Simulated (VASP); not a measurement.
**AgIr with SCAN + D3: from relaxation to properties**

Wanted: the relaxed cell of AgIr and its properties. The steps: full relaxation (SCAN + D3), second relaxation, single point with fields (SCAN + D3), band structure (SCAN + D3), density of states (SCAN + D3), electric field gradients (SCAN + D3), bands along the symmetry lines (SCAN + D3 + SOC) and vibrations at Γ (SCAN + D3). The cell is invented: it takes the structure of a Materials Project entry for AgPt (space group 166 there), with some of its atoms replaced by other elements, volume scaled by an estimate. It may not be a known or stable phase.

Program: VASP 6.6.1. Level of theory: SCAN with D3; plane waves and PAW (Ir, Ag). Results are calculated unless marked as measured.

**1. The starting structure**

Before any relaxation, the start is as follows. Symmetry: R-3m, No. 166, trigonal system. Conventional cell: a = 2.753 Å, b = 2.753 Å, c = 14.023 Å, α = 90.00°, β = 90.00°, γ = 120.00°. Nearest to Ir lie 6 Ir at 2.75 Å and 6 Ag at 2.83 Å. Nearest to Ag lie 6 Ag at 2.75 Å and 6 Ir at 2.83 Å. It derives from AgPt. it takes the structure of a Materials Project entry for AgPt (space group 166 there), with some of its atoms replaced by other elements, volume scaled by an estimate. Farther neighbours are not listed.

**2. Full relaxation (SCAN + D3)**

The start need not lie at this functional's minimum. ISIF = 3 frees volume, shape and positions, and EDIFFG sets the threshold on forces and stress at which the search stops. SCAN adds the kinetic-energy density; it is numerically more delicate than r2SCAN. A dispersion term adds the long-range attraction that semilocal functionals lack. D3 makes the C6 coefficients depend on coordination; zero damping switches the term off at short range.

Input file INCAR:

```
SYSTEM = AgIr
PREC = Accurate
ENCUT = 400
EDIFF = 1E-06
NELM = 100
ISMEAR = 1
SIGMA = 0.2
LREAL = .FALSE.
ALGO = Normal
METAGGA = SCAN
IVDW = 11
LASPH = .TRUE.
LORBIT = 11
LWAVE = .FALSE.
LCHARG = .FALSE.
IBRION = 2
NSW = 60
ISIF = 3
EDIFFG = -0.01
```

Input file POSCAR:

```
AgIr
1.0
    1.3763970000      0.7946630000      4.6742470000
   -1.3763970000      0.7946630000      4.6742470000
    0.0000000000     -1.5893270000      4.6742470000
Ir Ag
1 1
Direct
    0.5000000000      0.5000000000      0.5000000000
    0.0000000000      0.0000000000      0.0000000000
```

Input file KPOINTS:

```
Automatic mesh
0
Gamma
9 9 9
0 0 0
```

The projector-augmented-wave data sets are Ir and Ag (PBE family, release 64).

Launch:

```console
mpirun -np 1 vasp_std
```

The program printed:

```text
[banner, memory and clock lines left out]
running    1 mpi-ranks, on    1 nodes
 distrk:  each k-point on    1 cores,    1 groups
 distr:  one band on    1 cores,    1 groups

 POSCAR found type information on POSCAR IrAg
 POSCAR found :  2 types and       2 ions
|                                                                             |
|               ----> ADVICE to this user running VASP <----                  |
|                                                                             |
|     You enforced a specific xc type in the INCAR file but a different       |
|     [... a line on the potential file left out ...]
|     I HOPE YOU KNOW WHAT YOU ARE DOING!                                     |
|                                                                             |

 LDA part: xc-table for (None), standard interpolation
 POSCAR, INCAR and KPOINTS ok, starting setup
 FFT: planning ... GRIDC
 FFT: planning ... GRID_SOFT
 FFT: planning ... GRID
 WAVECAR not read
 entering main loop
       N       E                     dE             d eps       ncg     rms          rms(c)
DAV:   1     0.317093509946E+02    0.31709E+02   -0.88397E+03  2444   0.117E+03
DAV:   2    -0.103278332036E+03   -0.13499E+03   -0.12737E+03  2416   0.323E+02
DAV:   3    -0.106190074038E+03   -0.29117E+01   -0.28614E+01  3088   0.528E+01
DAV:   4    -0.106213839822E+03   -0.23766E-01   -0.23747E-01  2668   0.455E+00
DAV:   5    -0.106214338308E+03   -0.49849E-03   -0.49848E-03  3172   0.680E-01    0.143E+01
DAV:   6    -0.102991670177E+03    0.32227E+01   -0.21457E+01  2914   0.935E+01    0.150E+01
DAV:   7    -0.101921532841E+03    0.10701E+01   -0.22309E+00  2818   0.254E+01    0.705E+00
DAV:   8    -0.101793598937E+03    0.12793E+00   -0.71849E-01  3178   0.143E+01    0.214E+00
DAV:   9    -0.101800161390E+03   -0.65625E-02   -0.13549E-01  2524   0.332E+00    0.701E-01
DAV:  10    -0.101790429170E+03    0.97322E-02   -0.29457E-02  3088   0.338E+00    0.255E-01
DAV:  11    -0.101790333313E+03    0.95857E-04   -0.36198E-03  2874   0.586E-01    0.121E-01
DAV:  12    -0.101790272131E+03    0.61182E-04   -0.88493E-04  3222   0.441E-01    0.840E-02
DAV:  13    -0.101790194254E+03    0.77877E-04   -0.18902E-04  2846   0.202E-01    0.116E-02
DAV:  14    -0.101790200294E+03   -0.60404E-05   -0.16739E-05  2818   0.424E-02    0.712E-03
DAV:  15    -0.101790197710E+03    0.25844E-05   -0.10644E-06  1778   0.176E-02    0.407E-03
DAV:  16    -0.101790195019E+03    0.26907E-05   -0.48203E-07  1382   0.887E-03    0.315E-03
DAV:  17    -0.101790196488E+03   -0.14685E-05   -0.14464E-07  1334   0.622E-03    0.874E-04
DAV:  18    -0.101790197435E+03   -0.94736E-06   -0.89745E-08  1280   0.390E-03
   1 F= -.10217482E+03 E0= -.10217293E+03  d E =-.102175E+03
 curvature:   0.00 expect dE= 0.000E+00 dE for cont linesearch  0.000E+00
 trial: gam= 0.00000 g(F)=  0.615E-58 g(S)=  0.166E+00 ort = 0.000E+00 (trialstep = 0.100E+01)
 search vector abs. value=  0.166E+00
 bond charge predicted
       N       E                     dE             d eps       ncg     rms          rms(c)
DAV:   1    -0.103426821567E+03   -0.16366E+01   -0.42462E+01  2446   0.842E+01    0.110E+01
DAV:   2    -0.101881618539E+03    0.15452E+01   -0.63272E+00  2944   0.431E+01    0.510E+00
DAV:   3    -0.101687859749E+03    0.19376E+00   -0.87580E-01  3044   0.181E+01    0.134E+00
DAV:   4    -0.101673709137E+03    0.14151E-01   -0.92818E-02  2668   0.433E+00    0.975E-01
DAV:   5    -0.101671302524E+03    0.24066E-02   -0.12840E-02  2998   0.151E+00    0.511E-01
DAV:   6    -0.101670588334E+03    0.71419E-03   -0.37275E-03  2968   0.927E-01    0.146E-01
DAV:   7    -0.101670474425E+03    0.11391E-03   -0.33388E-04  2896   0.299E-01    0.643E-02
DAV:   8    -0.101670426192E+03    0.48233E-04   -0.65938E-05  3094   0.117E-01    0.155E-02
DAV:   9    -0.101670441390E+03   -0.15198E-04   -0.37153E-06  2812   0.214E-02    0.452E-03
DAV:  10    -0.101670445213E+03   -0.38238E-05   -0.52119E-07  1796   0.102E-02    0.174E-03
DAV:  11    -0.101670444922E+03    0.29106E-06   -0.10192E-07  1436   0.486E-03
   2 F= -.10208931E+03 E0= -.10208825E+03  d E =0.855046E-01
[... from here on, the cycles between the ionic steps are left out ...]
   3 F= -.10220611E+03 E0= -.10220448E+03  d E =-.312972E-01
   4 F= -.10221410E+03 E0= -.10221296E+03  d E =-.798551E-02
   5 F= -.10221449E+03 E0= -.10221360E+03  d E =-.838155E-02
   6 F= -.10221451E+03 E0= -.10221360E+03  d E =-.840003E-02
   7 F= -.10221453E+03 E0= -.10221360E+03  d E =-.841332E-02
   8 F= -.10221427E+03 E0= -.10221330E+03  d E =0.260183E-03
   9 F= -.10221454E+03 E0= -.10221361E+03  d E =-.151062E-04
 curvature:  -0.15 expect dE=-0.805E-05 dE for cont linesearch -0.578E-05
 ZBRENT: interpolating
 opt :   0.2904  next Energy=  -102.214548 (dE=-0.212E-04)
 bond charge predicted
       N       E                     dE             d eps       ncg     rms          rms(c)
DAV:   1    -0.101822293085E+03   -0.22244E-03   -0.10735E-03  2434   0.440E-01    0.516E-02
DAV:   2    -0.101822198227E+03    0.94858E-04   -0.13354E-04  2608   0.164E-01    0.186E-02
DAV:   3    -0.101822206250E+03   -0.80229E-05   -0.49214E-06  2860   0.269E-02    0.104E-02
DAV:   4    -0.101822218249E+03   -0.11999E-04   -0.38617E-07  1322   0.104E-02    0.451E-03
DAV:   5    -0.101822226523E+03   -0.82743E-05   -0.20941E-07  1208   0.615E-03    0.107E-03
DAV:   6    -0.101822227156E+03   -0.63213E-06   -0.49101E-08  1196   0.391E-03
  10 F= -.10221453E+03 E0= -.10221359E+03  d E =-.573632E-05
 curvature:  -0.16 expect dE=-0.141E-05 dE for cont linesearch -0.178E-07
 trial: gam=-0.03264 g(F)=  0.287E-58 g(S)=  0.905E-05 ort = 0.577E-05 (trialstep = 0.800E+00)
 search vector abs. value=  0.899E-05
 reached required accuracy - stopping structural energy minimisation
```

Wall time 14 min (1 MPI rank of Intel Xeon Platinum 8375C at 2.90GHz (Ice Lake), shared host); peak memory 0.24 GiB.

The logs omit lines about the potential files and the build; timing stands in the text.

From OUTCAR (step 2):

```text
ion  position               nearest neighbor table
   1  0.500  0.500  0.500-   2 2.83   2 2.83   2 2.83   2 2.83   2 2.83   2 2.83
   2  0.000  0.000  0.000-   1 2.83   1 2.83   1 2.83   1 2.83   1 2.83   1 2.83

  LATTYP: Found a trigonal (rhomboedric) cell.
 ALAT       =     4.9370581323
 COS(alpha) =     0.8445534618

 Subroutine GETGRP returns: Found 12 space group operations
 (whereof 12 operations were pure point group operations)

The static configuration has the point symmetry D_3d.

 Found     85 irreducible k-points:

   k-points           NKPTS =     85   k-points in BZ     NKDIM =     85   number of bands    NBANDS=     14

   dimension x,y,z NGX =    32 NGY =   32 NGZ =   32
   dimension x,y,z NGXF=    64 NGYF=   64 NGZF=   64

   ENCUT  =  400.0 eV  29.40 Ry    5.42 a.u.   8.05  8.05  8.05*2*pi/ulx,y,z

   NELECT =      20.0000    total number of electrons

 k-points in reciprocal lattice and weights: Automatic mesh
   0.00000000  0.00000000  0.00000000       0.001
   0.11111111  0.00000000  0.00000000       0.008
   0.22222222  0.00000000  0.00000000       0.008
   0.33333333  0.00000000  0.00000000       0.008
   0.44444444  0.00000000  0.00000000       0.008
   0.11111111  0.11111111  0.00000000       0.008
   0.22222222  0.11111111  0.00000000       0.016
   0.33333333  0.11111111  0.00000000       0.016
   0.44444444  0.11111111  0.00000000       0.016
[...]
0.44444444  0.44444444  0.44444444       0.003
  -0.44444444  0.44444444  0.44444444       0.008

 Edisp (eV)   -0.39247

 average (electrostatic) potential at core
       1 -53.0805       2 -74.9444

 E-fermi :   9.2313

 k-point     1 :       0.0000    0.0000    0.0000
  band No.  band energies     occupation
    ...
      6       5.2617      2.00000
      7       5.2617      2.00000
      8       6.6344      2.00000
      9       6.6344      2.00000
     10       8.2528      2.00000
     11       9.6426     -0.01328
     12       9.6426     -0.01328
     13      14.3265      0.00000
     14      25.1026      0.00000

 k-point     2 :       0.1111    0.0000    0.0000
  band No.  band energies     occupation
    ...
      6       4.8782      2.00000
      7       5.3191      2.00000
      8       6.2135      2.00000
      9       6.9606      2.00000
     10       7.3617      2.00000
     11       9.4934     -0.06890
     12      10.9938     -0.00000
     13      14.4002      0.00000
     14      25.9604      0.00000

 k-point     3 :       0.2222    0.0000    0.0000
  band No.  band energies     occupation
    ...
      7       5.3403      2.00000
      8       5.9507      2.00000
      9       6.4033      2.00000
     10       8.0374      2.00000
     11       9.1221      1.78865
     12      12.5562     -0.00000
     13      15.2227      0.00000
     14      23.6243      0.00000

 Edisp (eV)   -0.39231

  Total      -0.00171    -0.00171     0.01922     0.00000    -0.00000     0.00000
  in kB      -0.09169    -0.09169     1.02865     0.00000    -0.00000     0.00000
  external pressure =        0.28 kB  Pullay stress =        0.00 kB

  energy-cutoff  :      400.00
  volume of cell :       29.94
      direct lattice vectors                 reciprocal lattice vectors
     1.346634682  0.777479708  4.765552696     0.371295947  0.214367775  0.069946431
    -1.346634682  0.777479708  4.765552696    -0.371295947  0.214367775  0.069946431
    -0.000000000 -1.554960415  4.765552699     0.000000000 -0.428735550  0.069946386

 POSITION                                       TOTAL-FORCE (eV/Angst)
 -----------------------------------------------------------------------------------
     -0.00000     -0.00000      7.14833         0.000000      0.000000      0.000000
      1.34663      0.77748      4.76555        -0.000000     -0.000000     -0.000000
 -----------------------------------------------------------------------------------
    total drift:                               -0.000000      0.000000     -0.000000

  FREE ENERGIE OF THE ION-ELECTRON SYSTEM (eV)
  ---------------------------------------------------
  free  energy   TOTEN  =      -102.2145323661 eV

  energy  without entropy=     -102.2117150255  energy(sigma->0) =     -102.21359325

 reached required accuracy - stopping structural energy minimisation

 total charge
# of ion       s       p       d       tot
------------------------------------------
    1        0.651   0.546   6.957   8.154
    2        0.452   0.418   9.190  10.059
--------------------------------------------------
tot          1.103   0.964  16.146  18.213

[... 3 further parts left out ...]
```

The k-mesh is coarse for a metal. The PAW data sets were made with PBE, which is usual practice but a small mismatch for other functionals. Dispersion corrections of this kind ignore metallic screening and tend to overbind metals. The run keeps the 12 symmetry operations of its start, so it cannot find a distortion of lower symmetry.

Relaxation path:

```tsv
step	energy less that of the first step (eV)	largest force (eV/Å)	pressure (GPa)	volume (Å³)
1	0.0000	0.0000	-6.88	30.68
2	0.0855	0.0000	21.14	27.83
3	-0.0313	0.0000	1.23	29.65
4	-0.0393	0.0000	0.52	29.84
5	-0.0397	0.0000	0.31	29.91
6	-0.0397	0.0000	0.32	29.90
7	-0.0397	0.0000	0.34	29.90
8	-0.0394	0.0000	-0.66	30.02
9	-0.0397	0.0000	0.14	29.92
10	-0.0397	0.0000	0.03	29.94
```

```tsv
conventional cell, symmetrised	before	after	change
a (Å)	2.753	2.693	-2.2 %
b (Å)	2.753	2.693	-2.2 %
c (Å)	14.023	14.297	+2.0 %
volume (Å³/atom)	15.34	14.97	-2.4 %
```

The relaxed structure:

```cif
data_structure
_symmetry_space_group_name_H-M 'P 1'
_symmetry_Int_Tables_number 1
_cell_length_a 5.0128
_cell_length_b 5.0128
_cell_length_c 5.0128
_cell_angle_alpha 31.166
_cell_angle_beta 31.166
_cell_angle_gamma 31.166
_cell_volume 29.94
loop_
_atom_site_label
_atom_site_type_symbol
_atom_site_fract_x
_atom_site_fract_y
_atom_site_fract_z
_atom_site_occupancy
Ir1 Ir 0.50000 0.50000 0.50000 1
Ag2 Ag 0.00000 0.00000 0.00000 1
```

This step gave:

| Property | Result |
| --- | --- |
| electrons | 20 |
| bands | 14 |
| irreducible k-points | 85 |
| symmetry operations | 12 |
| free energy (TOTEN) | -102.2145 eV |
| energy at zero smearing | -102.2136 eV |
| Fermi energy | 9.231 eV |
| pressure | 0.02818 GPa |
| metallic | yes |
| SCF cycles over all ionic steps | 89 |

It ends with forces that vanish by symmetry and a pressure of 0.03 GPa.

(Part 1 of 4 ends here.)

[Lines on the potential files, build, host, timing and source positions are cut from VASP's logs without a mark.]

[Logs are printed without paths, hosts, clocks, repeated set-up lines and the standing remarks that a program may print on its own settings, such as how far it seeks lower states.]

[Hosts, paths, dates, database ids (printed as entryN), source tags and the programs' standing remarks are cut or masked in the printed files.]

[A measured line is paired with the nearest computed mode of its activity, which favours agreement.]

[In band tables of VASP the shares of atoms and orbitals are scaled to a sum of 1 inside the atoms' spheres.]
